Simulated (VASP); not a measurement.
# WBr6 (R-3) in VASP: single point with PBEsol

Aim: the single point of WBr6 with PBEsol.

Program: VASP 6.6.1. These are calculated values, not measurements. Logs are shortened: lines on timing, memory, paths and dates and some standing lists are left out, and cuts for length are marked.

**1. The cell of the first run**

The structure is trigonal, space group R-3 (No. 148). Conventional cell: a = 6.410 Å, b = 6.410 Å, c = 17.305 Å, α = 90.00°, β = 90.00°, γ = 120.00°. Br (site symmetry 1) has 1 W at 2.45 Å within 3.2 Å. W (site symmetry -3) has 6 Br at 2.45 Å within 3.2 Å.

**2. Single point, PBEsol**

INCAR reads:

```
  ALGO = Normal
  EDIFF = 1E-6
  ENCUT = 520
  GGA = PS
  ISIF = 2
  ISMEAR = 0
  LASPH = T
  LCHARG = F
  LREAL = F
  LWAVE = F
  NBANDS = 37
  NELM = 100
  PREC = Accurate
  SIGMA = 0.02
```

KPOINTS reads:

```
k-points
0
Gamma
  6 6 6
```

POSCAR reads:

```
WBr6
1.0
    3.2050550171      1.8504393769      5.7682580391
   -3.2050550171      1.8504393769      5.7682580391
    0.0000000000     -3.7008787538      5.7682580391
Br W
6 1
Direct
    0.2330351043      0.6078744435      0.9141253545
    0.9141253545      0.2330351043      0.6078744435
    0.6078744435      0.9141253545      0.2330351043
    0.7669648957      0.3921255565      0.0858746455
    0.0858746455      0.7669648957      0.3921255565
    0.3921255565      0.0858746455      0.7669648957
    0.0000000000      0.0000000000      0.0000000000
```

Potentials or basis: VASP PAW PBE potentials, release 64 (Br, W_sv).

Launch:

```bash
$ cat potpaw_PBE.64/Br/POTCAR potpaw_PBE.64/W_sv/POTCAR > POTCAR
$ mpirun -np 1 vasp_std > vasp.out
```

OUTCAR:

```text
EDIFF = 1E-6
   ENCUT = 520
   GGA = PS
   ISIF = 2
   ISMEAR = 0
   LASPH = T
   LREAL = F
   NELM = 100
   PREC = Accurate

 ion  position               nearest neighbor table
   1  0.233  0.608  0.914-   7 2.45
   2  0.914  0.233  0.608-   7 2.45
   3  0.608  0.914  0.233-   7 2.45
   4  0.767  0.392  0.086-   7 2.45
   5  0.086  0.767  0.392-   7 2.45
   6  0.392  0.086  0.767-   7 2.45
   7  0.000  0.000  0.000-   1 2.45   4 2.45   2 2.45   5 2.45   3 2.45   6 2.45

  LATTYP: Found a trigonal (rhomboedric) cell.
 ALAT       =     6.8534155248
 COS(alpha) =     0.5625918755

  Lattice vectors:

 A1 = (   3.2050550171,   1.8504393769,   5.7682580391)
 A2 = (  -3.2050550171,   1.8504393769,   5.7682580391)
 A3 = (   0.0000000000,  -3.7008787538,   5.7682580391)

Analysis of symmetry for initial positions (statically):
=====================================================================
 Subroutine PRICEL returns:
 Original cell was already a primitive cell.

 Routine SETGRP: Setting up the symmetry group for a
 trigonal (rhombohedral) supercell.

 Subroutine GETGRP returns: Found  6 space group operations
 (whereof  6 operations were pure point group operations)
 out of a pool of 12 trial point group operations.

The static configuration has the point symmetry S_6 .

Analysis of symmetry for dynamics (positions and initial velocities):
=====================================================================
 Subroutine PRICEL returns:
 Original cell was already a primitive cell.

 Routine SETGRP: Setting up the symmetry group for a
 trigonal (rhombohedral) supercell.

 Subroutine GETGRP returns: Found  6 space group operations
 (whereof  6 operations were pure point group operations)
 out of a pool of 12 trial point group operations.

The dynamic configuration has the point symmetry S_6 .

 Subroutine INISYM returns: Found  6 space group operations
 (whereof  6 operations are pure point group operations),
 and found     1 'primitive' translations

----------------------------------------------------------------------------------------

                                     Primitive cell

  volume of cell :     205.2609

  direct lattice vectors                    reciprocal lattice vectors
     3.205055017  1.850439377  5.768258039     0.156003562  0.090068699  0.057787521
    -3.205055017  1.850439377  5.768258039    -0.156003562  0.090068699  0.057787521
     0.000000000 -3.700878754  5.768258039     0.000000000 -0.180137397  0.057787521

  length of vectors
     6.853415525  6.853415525  6.853415525     0.189179490  0.189179490  0.189179490

  position of ions in fractional coordinates (direct lattice)
     0.233035104  0.607874444  0.914125355
     0.914125355  0.233035104  0.607874444
     0.607874444  0.914125355  0.233035104
     0.766964896  0.392125556  0.085874645
     0.085874645  0.766964896  0.392125556
     0.392125556  0.085874645  0.766964896
     0.000000000  0.000000000  0.000000000

  ion indices of the primitive-cell ions
   primitive index   ion index
                 1           1
                 2           2
                 3           3
                 4           4
                 5           5
                 6           6
                 7           7

----------------------------------------------------------------------------------------

 KPOINTS: k-points

Automatic generation of k-mesh.
 Grid dimensions read from file:
 generate k-points for:    6    6    6

 Generating k-lattice:

  Cartesian coordinates                     Fractional coordinates (reciprocal lattice)
     0.026000594  0.015011450  0.009631254     0.166666667  0.000000000  0.000000000
    -0.026000594  0.015011450  0.009631254     0.000000000  0.166666667  0.000000000
     0.000000000 -0.030022900  0.009631254     0.000000000  0.000000000  0.166666667

  Length of vectors
     0.031529915  0.031529915  0.031529915

  Shift w.r.t. Gamma in fractional coordinates (k-lattice)
     0.000000000  0.000000000  0.000000000

 Subroutine IBZKPT returns following result:
 ===========================================

 Found     40 irreducible k-points:

 Following reciprocal coordinates:
            Coordinates               Weight
  0.000000  0.000000  0.000000      1.000000
  0.166667  0.000000 -0.000000      6.000000
  0.333333  0.000000  0.000000      6.000000
  0.500000  0.000000  0.000000      3.000000
  0.166667  0.166667 -0.000000      6.000000
  0.333333  0.166667  0.000000      6.000000
[... 16 lines left out ...]
  0.333333  0.333333  0.166667      6.000000
  0.500000  0.333333  0.166667      6.000000
 [... further k-points ...]
   k-points           NKPTS =     40   k-points in BZ     NKDIM =     40   number of bands    NBANDS=     37
   number of dos      NEDOS =    301   number of ions     NIONS =      7
   total plane-waves  NPLWV = 157464
   dimension x,y,z NGX =    54 NGY =   54 NGZ =   54
   dimension x,y,z NGXF=   108 NGYF=  108 NGZF=  108
   ions per type =               6   1
   NGX,Y,Z   is equivalent  to a cutoff of  13.10, 13.10, 13.10 a.u.
   NGXF,Y,Z  is equivalent  to a cutoff of  26.20, 26.20, 26.20 a.u.
 SYSTEM =  unknown system
   PREC   = accura    normal or accurate (medium, high low for compatibility)
   ISTART =      0    job   : 0-new  1-cont  2-samecut
   ICHARG =      2    charge: 1-file 2-atom 10-const
   ISPIN  =      1    spin polarized calculation?
   LNONCOLLINEAR =      F non collinear calculations
   LSORBIT =      F    spin-orbit coupling
   LASPH  =      T    aspherical Exc in radial PAW
   ENCUT  =  520.0 eV  38.22 Ry    6.18 a.u.  12.74 12.74 12.74*2*pi/ulx,y,z
   NELM   =    100;   NELMIN=  2; NELMDL= -5     # of ELM steps
   EDIFF  = 0.1E-05   stopping-criterion for ELM
   LREAL  =      F    real-space projection
   EDIFFG = 0.1E-04   stopping-criterion for IOM
   NSW    =      0    number of steps for IOM
   IBRION =     -1    ionic relax: 0-MD 1-quasi-New 2-CG
   NFREE  =      0    steps in history (QN), initial steepest desc. (CG)
   ISIF   =      2    stress and relaxation
   ISYM   =      2    0-nonsym 1-usesym 2-fastsym
   POTIM  = 0.5000    time-step for ionic-motion
   TEBEG  =    0.0;   TEEND  =   0.0 temperature during run
   PSTRESS=    0.0 pullay stress
   NELECT =      56.0000    total number of electrons
   NUPDOWN=      -1.0000    fix difference up-down
   EMIN   =  10.00;   EMAX   =-10.00  energy-range for DOS
   EFERMI =   0.00;   METHOD = LEGACY
   ISMEAR =     0;   SIGMA  =   0.02  broadening in eV -4-tet -1-fermi 0-gaus
   EFERMI_NEDOS =   21; number of points for ismear=-14 and -15
   IALGO  =     38    algorithm
   IMIX   =      4    mixing-type and parameters
     AMIX     =   0.40;   BMIX     =  1.00
     AMIX_MAG =   1.60;   BMIX_MAG =  1.00
  volume/ion in A,a.u.               =      29.32       197.88
  Fermi-wavevector in a.u.,A,eV,Ry     =   1.061782  2.006477 15.338954  1.127381
  Thomas-Fermi vector in A             =   2.197210
   LORBIT       =      0    0 simple, 1 ext, 2 COOP (PROOUT), +10 PAW based schemes
   GGA     = PS    functional components
   LHFCALC =     F    Hartree Fock is set to
   AEXX    =    0.0000 exact exchange contribution
   IVDW    =     0    specifies the selected vdW correction
   LEPSILON=     F    determine dielectric tensor
   LRPA    =     F    only Hartree local field effects (RPA)
 non-spin polarized calculation
 Gauss-broadening in eV      SIGMA  =   0.02
  energy-cutoff  :      520.00
  volume of cell :      205.26
 maximum number of plane-waves:      5546
 NGX is ok and might be reduce to    54
   NGX = 25   NGY = 25   NGZ = 25

 number of electron      56.0000002 magnetization

 Free energy of the ion-electron system (eV)
  ---------------------------------------------------
  ext. energy  EPLUGINS =         0.00000000
  ---------------------------------------------------
  free energy    TOTEN  =       -28.05270005 eV

  energy without entropy =      -28.05270005  energy(sigma->0) =      -28.05270005

 E-fermi :   1.1845     XC(G=0):  -8.8509

 val. band max:        0.8632037668   @ k =   0.0000   0.0000   0.0000
 cond. band min:       1.5918408178   @ k =   0.0000   0.0000   0.0000
 fundamental gap:      0.7286370510
 Fermi energy:         1.1845272309

 k-point     1 :       0.0000    0.0000    0.0000
  band No.  band energies     occupation
      1     -74.3162      2.00000
      2     -38.4205      2.00000
      3     -38.4205      2.00000
      4     -38.4182      2.00000
      5     -13.9615      2.00000
      6     -12.9656      2.00000
[... 29 lines left out ...]
     36       8.7568      0.00000
     37       9.5619      0.00000

 k-point     2 :       0.1667    0.0000   -0.0000
  band No.  band energies     occupation
      1     -74.3163      2.00000
      2     -38.4205      2.00000
      3     -38.4205      2.00000
      4     -38.4182      2.00000
      5     -13.9064      2.00000
      6     -12.9885      2.00000
[... 29 lines left out ...]
     36       8.4308      0.00000
     37       9.2270      0.00000

 k-point     3 :       0.3333    0.0000    0.0000
  band No.  band energies     occupation
      1     -74.3163      2.00000
      2     -38.4205      2.00000
      3     -38.4205      2.00000
      4     -38.4182      2.00000
      5     -13.7683      2.00000
      6     -13.0586      2.00000
[... 29 lines left out ...]
     36       8.5117      0.00000
     37       9.1469      0.00000
[... 761 lines left out ...]
 k-point    23 :       0.3333    0.3333    0.1667
  band No.  band energies     occupation
      1     -74.3162      2.00000
      2     -38.4205      2.00000
      3     -38.4205      2.00000
      4     -38.4182      2.00000
      5     -13.7876      2.00000
      6     -13.0278      2.00000
[... 29 lines left out ...]
     36       8.5150      0.00000
     37       9.2751      0.00000

 k-point    24 :       0.5000    0.3333    0.1667
  band No.  band energies     occupation
      1     -74.3163      2.00000
      2     -38.4205      2.00000
      3     -38.4205      2.00000
      4     -38.4182      2.00000
      5     -13.6772      2.00000
      6     -13.0669      2.00000
[... 29 lines left out ...]
     36       8.9004      0.00000
     37       9.0840      0.00000

 [... further k-points ...]

------------------------ aborting loop because EDIFF is reached ----------------------------------------

  FORCE on cell =-STRESS in cart. coord.  units (eV):
  Direction    XX          YY          ZZ          XY          YZ          ZX
  --------------------------------------------------------------------------------------
  -------------------------------------------------------------------------------------
  Total        0.1133410      0.1133410      0.1080798      0.0000000      0.0000000     -0.0000000
  in kB        0.8846904      0.8846904      0.8436237      0.0000002      0.0000000     -0.0000000
  external PRESSURE =       0.8710015 kB  Pullay stress =       0.0000000 kB

 VOLUME and BASIS-vectors are now :
 -----------------------------------------------------------------------------
  energy-cutoff  :      520.00
  volume of cell :      205.26
      direct lattice vectors                 reciprocal lattice vectors
     3.205055017  1.850439377  5.768258039     0.156003562  0.090068699  0.057787521
    -3.205055017  1.850439377  5.768258039    -0.156003562  0.090068699  0.057787521
     0.000000000 -3.700878754  5.768258039     0.000000000 -0.180137397  0.057787521

 POSITION                                       TOTAL-FORCE (eV/Angst)
 -----------------------------------------------------------------------------------
     -1.20138     -1.82701     10.12349         0.020279     -0.000315     -0.012754
      2.18293     -0.12692     10.12349        -0.009867      0.017719     -0.012754
     -0.98155      1.95393     10.12349        -0.010412     -0.017405     -0.012754
      1.20138      1.82701      7.18128        -0.020279      0.000315      0.012754
     -2.18293      0.12692      7.18128         0.009867     -0.017719      0.012754
      0.98155     -1.95393      7.18128         0.010412      0.017405      0.012754
      0.00000      0.00000      0.00000         0.000000      0.000000     -0.000000
 -----------------------------------------------------------------------------------
    total drift:                               -0.000000      0.000000      0.000000

  FREE ENERGIE OF THE ION-ELECTRON SYSTEM (eV)
  ---------------------------------------------------
  free  energy   TOTEN  =       -28.0527000452 eV

  energy  without entropy=      -28.0527000452  energy(sigma->0) =      -28.05270005
```

Wall time 5.9 min (1 thread of Intel Xeon Platinum 8488C (Sapphire Rapids), shared host); peak memory 0.52 GiB.

What came out:

```yaml
Free_energy: -28.0527 eV
Pressure: 0.1 GPa
Largest_force: 0.024 eV/Å
Band_gap_on_the_k_mesh: 0.73 eV, direct
```

Forces in eV/Å, atoms in the order of the input:
```
Br   0.020  0.000 -0.013
Br  -0.010  0.018 -0.013
Br  -0.010 -0.017 -0.013
Br  -0.020  0.000  0.013
Br   0.010 -0.018  0.013
Br   0.010  0.017  0.013
W    0.000  0.000  0.000
```

Levels at points of the mesh, in eV from the valence-band top:
| k point | band 24 | band 25 | band 26 | band 27 | band 28 | band 29 | band 30 | band 31 | band 32 | band 33 |
| --- | --- | --- | --- | --- | --- | --- | --- | --- | --- | --- |
| (0.00, 0.00, 0.00) | -0.57 | -0.57 | -0.18 | -0.18 | 0.00 | 0.73 | 1.17 | 1.17 | 4.38 | 4.38 |
| (0.50, 0.00, 0.00) | -0.71 | -0.68 | -0.53 | -0.38 | -0.30 | 0.77 | 1.05 | 1.61 | 4.07 | 4.40 |
| (0.50, 0.50, 0.00) | -0.83 | -0.71 | -0.54 | -0.41 | -0.21 | 0.84 | 1.18 | 1.64 | 4.01 | 4.30 |
| (0.50, 0.50, 0.50) | -1.06 | -0.49 | -0.49 | -0.37 | -0.37 | 1.09 | 1.35 | 1.35 | 4.14 | 4.14 |

Caveat: the PAW data sets were made with another functional, which shifts forces and pressure a little; spin-orbit coupling is left out, which moves the levels of the heavy elements. A k mesh can miss the band edges.
